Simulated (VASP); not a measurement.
# ScIr (Pm-3m) in VASP: single point with r2SCAN

Aim: the single point of ScIr with r2SCAN.

Program: VASP 6.6.1. These are calculated values, not measurements. Logs are shortened: lines on timing, memory, paths and dates and some standing lists are left out, and cuts for length are marked.

### 1 The cell of the first run

Symmetry: Pm-3m, No. 221, cubic system. Conventional cell: a = 3.212 Å, b = 3.212 Å, c = 3.212 Å, α = 90.00°, β = 90.00°, γ = 90.00°. Sc (site symmetry m-3m) has 8 Ir at 2.78 Å and 6 Sc at 3.21 Å within 3.7 Å. Ir (site symmetry m-3m) has 8 Sc at 2.78 Å and 6 Ir at 3.21 Å within 3.7 Å.

### 2 Single point, r2SCAN

Input file POSCAR:

```
ScIr
1.0
    3.2119483851      0.0000000000      0.0000000000
    0.0000000000      3.2119483851      0.0000000000
    0.0000000000      0.0000000000      3.2119483851
Sc Ir
1 1
Direct
    0.5000000000      0.5000000000      0.5000000000
    0.0000000000      0.0000000000      0.0000000000
```

Input file INCAR.step1:

```
SYSTEM = ScIr
ALGO = Normal ; EDIFF = 1E-4
ENCUT = 520 ; GGA = PE
ISMEAR = 0 ; LASPH = .TRUE.
LCHARG = .FALSE. ; LREAL = .FALSE.
LWAVE = .TRUE. ; NBANDS = 17
NELM = 60 ; PREC = Accurate
SIGMA = 0.1
```

Input file INCAR.step2:

```
SYSTEM = ScIr
ALGO = Normal ; EDIFF = 1E-6
ENCUT = 520 ; ISIF = 2
ISMEAR = 0 ; ISTART = 1
LASPH = .TRUE. ; LCHARG = .FALSE.
LMIXTAU = .TRUE. ; LREAL = .FALSE.
LWAVE = .FALSE. ; METAGGA = R2SCAN
NBANDS = 17 ; NELM = 60
PREC = Accurate ; SIGMA = 0.1
```

Input file KPOINTS:

```
k-points
0
G
  14 14 14
  0 0 0
```

Potentials or basis: VASP PAW PBE potentials, release 64 (Sc_sv, Ir).

On the command line:

```bash
$ cat potpaw_PBE.64/Sc_sv/POTCAR potpaw_PBE.64/Ir/POTCAR > POTCAR
$ cp INCAR.step1 INCAR
$ mpirun -np 1 vasp_std > vasp.out
$ cp INCAR.step2 INCAR
$ mpirun -np 1 vasp_std > vasp.out
```

OUTCAR:

```text
SYSTEM = ScIr
   EDIFF = 1E-6
   ENCUT = 520
   ISIF = 2
   ISMEAR = 0
   ISTART = 1
   LASPH = .TRUE.
   LREAL = .FALSE.
   METAGGA = R2SCAN
   NELM = 60
   PREC = Accurate

 ion  position               nearest neighbor table
   1  0.500  0.500  0.500-   2 2.78   2 2.78   2 2.78   2 2.78   2 2.78   2 2.78   2 2.78   2 2.78

   2  0.000  0.000  0.000-   1 2.78   1 2.78   1 2.78   1 2.78   1 2.78   1 2.78   1 2.78   1 2.78

  LATTYP: Found a simple cubic cell.
 ALAT       =     3.2119483851

  Lattice vectors:

 A1 = (   3.2119483851,   0.0000000000,   0.0000000000)
 A2 = (   0.0000000000,   3.2119483851,   0.0000000000)
 A3 = (   0.0000000000,   0.0000000000,   3.2119483851)

Analysis of symmetry for initial positions (statically):
=====================================================================
 Subroutine PRICEL returns:
 Original cell was already a primitive cell.

 Routine SETGRP: Setting up the symmetry group for a
 simple cubic supercell.

 Subroutine GETGRP returns: Found 48 space group operations
 (whereof 48 operations were pure point group operations)
 out of a pool of 48 trial point group operations.

The static configuration has the point symmetry O_h .

Analysis of symmetry for dynamics (positions and initial velocities):
=====================================================================
 Subroutine PRICEL returns:
 Original cell was already a primitive cell.

 Routine SETGRP: Setting up the symmetry group for a
 simple cubic supercell.

 Subroutine GETGRP returns: Found 48 space group operations
 (whereof 48 operations were pure point group operations)
 out of a pool of 48 trial point group operations.

The dynamic configuration has the point symmetry O_h .

 Subroutine INISYM returns: Found 48 space group operations
 (whereof 48 operations are pure point group operations),
 and found     1 'primitive' translations

----------------------------------------------------------------------------------------

                                     Primitive cell

  volume of cell :      33.1364

  direct lattice vectors                    reciprocal lattice vectors
     3.211948385  0.000000000  0.000000000     0.311337506  0.000000000  0.000000000
     0.000000000  3.211948385  0.000000000     0.000000000  0.311337506  0.000000000
     0.000000000  0.000000000  3.211948385     0.000000000  0.000000000  0.311337506

  length of vectors
     3.211948385  3.211948385  3.211948385     0.311337506  0.311337506  0.311337506

  position of ions in fractional coordinates (direct lattice)
     0.500000000  0.500000000  0.500000000
     0.000000000  0.000000000  0.000000000

  ion indices of the primitive-cell ions
   primitive index   ion index
                 1           1
                 2           2

----------------------------------------------------------------------------------------

 KPOINTS: k-points

Automatic generation of k-mesh.
 Grid dimensions read from file:
 generate k-points for:   14   14   14

 Generating k-lattice:

  Cartesian coordinates                     Fractional coordinates (reciprocal lattice)
     0.022238393  0.000000000  0.000000000     0.071428571  0.000000000  0.000000000
     0.000000000  0.022238393  0.000000000     0.000000000  0.071428571  0.000000000
     0.000000000  0.000000000  0.022238393     0.000000000  0.000000000  0.071428571

  Length of vectors
     0.022238393  0.022238393  0.022238393

  Shift w.r.t. Gamma in fractional coordinates (k-lattice)
     0.000000000  0.000000000  0.000000000

 Subroutine IBZKPT returns following result:
 ===========================================

 Found    120 irreducible k-points:

 Following reciprocal coordinates:
            Coordinates               Weight
  0.000000  0.000000  0.000000      1.000000
  0.071429  0.000000  0.000000      6.000000
  0.142857  0.000000  0.000000      6.000000
  0.214286  0.000000  0.000000      6.000000
  0.285714  0.000000  0.000000      6.000000
  0.357143  0.000000  0.000000      6.000000
[... 16 lines left out ...]
  0.285714  0.214286  0.000000     24.000000
  0.357143  0.214286  0.000000     24.000000
 [... further k-points ...]
   k-points           NKPTS =    120   k-points in BZ     NKDIM =    120   number of bands    NBANDS=     17
   number of dos      NEDOS =    301   number of ions     NIONS =      2
   total plane-waves  NPLWV =  13824
   dimension x,y,z NGX =    24 NGY =   24 NGZ =   24
   dimension x,y,z NGXF=    48 NGYF=   48 NGZF=   48
   ions per type =               1   1
   NGX,Y,Z   is equivalent  to a cutoff of  12.42, 12.42, 12.42 a.u.
   NGXF,Y,Z  is equivalent  to a cutoff of  24.84, 24.84, 24.84 a.u.
 SYSTEM =  ScIr
   PREC   = accura    normal or accurate (medium, high low for compatibility)
   ISTART =      1    job   : 0-new  1-cont  2-samecut
   ICHARG =      0    charge: 1-file 2-atom 10-const
   ISPIN  =      1    spin polarized calculation?
   LNONCOLLINEAR =      F non collinear calculations
   LSORBIT =      F    spin-orbit coupling
   LASPH  =      T    aspherical Exc in radial PAW
   ENCUT  =  520.0 eV  38.22 Ry    6.18 a.u.   5.97  5.97  5.97*2*pi/ulx,y,z
   NELM   =     60;   NELMIN=  2; NELMDL=  0     # of ELM steps
   EDIFF  = 0.1E-05   stopping-criterion for ELM
   LREAL  =      F    real-space projection
   EDIFFG = 0.1E-04   stopping-criterion for IOM
   NSW    =      0    number of steps for IOM
   IBRION =     -1    ionic relax: 0-MD 1-quasi-New 2-CG
   NFREE  =      0    steps in history (QN), initial steepest desc. (CG)
   ISIF   =      2    stress and relaxation
   ISYM   =      2    0-nonsym 1-usesym 2-fastsym
   POTIM  = 0.5000    time-step for ionic-motion
   TEBEG  =    0.0;   TEEND  =   0.0 temperature during run
   PSTRESS=    0.0 pullay stress
   NELECT =      20.0000    total number of electrons
   NUPDOWN=      -1.0000    fix difference up-down
   EMIN   =  10.00;   EMAX   =-10.00  energy-range for DOS
   EFERMI =   0.00;   METHOD = LEGACY
   ISMEAR =     0;   SIGMA  =   0.10  broadening in eV -4-tet -1-fermi 0-gaus
   EFERMI_NEDOS =   21; number of points for ismear=-14 and -15
   IALGO  =     38    algorithm
   IMIX   =      4    mixing-type and parameters
     AMIX     =   0.40;   BMIX     =  1.00
     AMIX_MAG =   1.60;   BMIX_MAG =  1.00
  volume/ion in A,a.u.               =      16.57       111.81
  Fermi-wavevector in a.u.,A,eV,Ry     =   1.383512  2.614459 26.042987  1.914106
  Thomas-Fermi vector in A             =   2.508103
   LORBIT       =      0    0 simple, 1 ext, 2 COOP (PROOUT), +10 PAW based schemes
   METAGGA = R2SCAN    functional components
   LHFCALC =     F    Hartree Fock is set to
   AEXX    =    0.0000 exact exchange contribution
   IVDW    =     0    specifies the selected vdW correction
   LEPSILON=     F    determine dielectric tensor
   LRPA    =     F    only Hartree local field effects (RPA)
 non-spin polarized calculation
 Gauss-broadening in eV      SIGMA  =   0.10
  energy-cutoff  :      520.00
  volume of cell :       33.14
 maximum number of plane-waves:       912
 NGX is ok and might be reduce to    24
   NGX = 11   NGY = 11   NGZ = 11

 number of electron      20.0000007 magnetization

 Free energy of the ion-electron system (eV)
  ---------------------------------------------------
  ext. energy  EPLUGINS =         0.00000000
  ---------------------------------------------------
  free energy    TOTEN  =       -66.01923262 eV

  energy without entropy =      -66.01572179  energy(sigma->0) =      -66.01747721

 E-fermi :   7.3070     XC(G=0): -13.3237

 val. band max:        7.2967736377   @ k =   0.5000   0.4286   0.3571
 cond. band min:       7.3354278402   @ k =   0.5000   0.4286   0.2857
 fundamental gap:      0.0386542026
 Fermi energy:         7.3069940492

 k-point     1 :       0.0000    0.0000    0.0000
  band No.  band energies     occupation
      1     -44.0972      2.00000
      2     -21.6604      2.00000
      3     -21.6604      2.00000
      4     -21.6604      2.00000
      5      -1.1398      2.00000
      6       2.1267      2.00000
[... 9 lines left out ...]
     16      15.7870      0.00000
     17      15.7870      0.00000

 k-point     2 :       0.0714    0.0000    0.0000
  band No.  band energies     occupation
      1     -44.0957      2.00000
      2     -21.6759      2.00000
      3     -21.6598      2.00000
      4     -21.6598      2.00000
      5      -1.0341      2.00000
      6       2.1690      2.00000
[... 9 lines left out ...]
     16      15.3875      0.00000
     17      16.1668      0.00000

 k-point     3 :       0.1429    0.0000    0.0000
  band No.  band energies     occupation
      1     -44.0915      2.00000
      2     -21.7191      2.00000
      3     -21.6581      2.00000
      4     -21.6581      2.00000
      5      -0.7258      2.00000
      6       2.2924      2.00000
[... 9 lines left out ...]
     16      14.4353      0.00000
     17      17.1042      0.00000

 k-point     4 :       0.2143    0.0000    0.0000
  band No.  band energies     occupation
      1     -44.0854      2.00000
      2     -21.7809      2.00000
      3     -21.6557      2.00000
      4     -21.6557      2.00000
      5      -0.2430      2.00000
      6       2.4852      2.00000
[... 9 lines left out ...]
     16      13.3702      0.00000
     17      18.3327      0.00000
[... 343 lines left out ...]
      1     -44.0748      2.00000
      2     -21.7804      2.00000
      3     -21.7539      2.00000
      4     -21.6477      2.00000
      5       0.5070      2.00000
      6       2.8024      2.00000
[... 9 lines left out ...]
     16      14.3635      0.00000
     17      16.2049      0.00000

 k-point    23 :       0.2857    0.2143    0.0000
  band No.  band energies     occupation
      1     -44.0688      2.00000
      2     -21.8324      2.00000
      3     -21.7570      2.00000
      4     -21.6431      2.00000
      5       0.9717      2.00000
      6       2.9337      2.00000
[... 9 lines left out ...]
     16      13.5547      0.00000
     17      16.7250      0.00000

 k-point    24 :       0.3571    0.2143    0.0000
  band No.  band energies     occupation
      1     -44.0633      2.00000
      2     -21.8869      2.00000
      3     -21.7515      2.00000
      4     -21.6390      2.00000
      5       1.4191      2.00000
      6       3.0163      2.00000
[... 9 lines left out ...]
     16      12.7728      0.00000
     17      17.5168      0.00000

 [... further k-points ...]
[... 5 lines left out ...]
  --------------------------------------------------------------------------------------
  -------------------------------------------------------------------------------------
  Total        0.2180763      0.2180763      0.2180763      0.0000000     -0.0000000      0.0000000
  in kB       10.5441952     10.5441952     10.5441952      0.0000000     -0.0000000      0.0000000
  external PRESSURE =      10.5441952 kB  Pullay stress =       0.0000000 kB

 VOLUME and BASIS-vectors are now :
 -----------------------------------------------------------------------------
  energy-cutoff  :      520.00
  volume of cell :       33.14
      direct lattice vectors                 reciprocal lattice vectors
     3.211948385  0.000000000  0.000000000     0.311337506  0.000000000  0.000000000
     0.000000000  3.211948385  0.000000000     0.000000000  0.311337506  0.000000000
     0.000000000  0.000000000  3.211948385     0.000000000  0.000000000  0.311337506

 POSITION                                       TOTAL-FORCE (eV/Angst)
 -----------------------------------------------------------------------------------
      1.60597      1.60597      1.60597         0.000000      0.000000      0.000000
      0.00000      0.00000      0.00000         0.000000      0.000000      0.000000
 -----------------------------------------------------------------------------------
    total drift:                                0.000000      0.000000     -0.000000

  FREE ENERGIE OF THE ION-ELECTRON SYSTEM (eV)
  ---------------------------------------------------
  free  energy   TOTEN  =       -66.0192326230 eV

  energy  without entropy=      -66.0157217931  energy(sigma->0) =      -66.01747721
```

Run time: 3.5 min. Hardware: 1 thread of Oxide Virtual Turin-like, shared host; peak memory 0.17 GiB.

Results:

| Item | Value |
| --- | --- |
| Free energy | -66.0192 eV |
| Pressure | 1.1 GPa |
| Band gap on the k mesh | zero (bands 10 and 11 overlap by 0.58 eV) |

Levels at points of the mesh, in eV from the Fermi level:
```
           k point  band 8  band 9  band 10  band 11  band 12  band 13
(0.00, 0.00, 0.00)   -2.07   -2.07    -2.07     2.46     2.46     4.49
(0.50, 0.00, 0.00)   -2.57   -2.57    -1.50     0.33     0.41     1.77
(0.50, 0.50, 0.00)   -3.48   -0.28     0.34     0.69     0.69     2.97
(0.50, 0.50, 0.50)   -1.19   -1.19    -1.19    -0.20    -0.20     4.59
```

Caveat: the PAW data sets were made with another functional, which shifts forces and pressure a little; spin-orbit coupling is left out, which moves the levels of the heavy elements.

The gap in the log of VASP goes by the Fermi energy; the results here count the filled bands.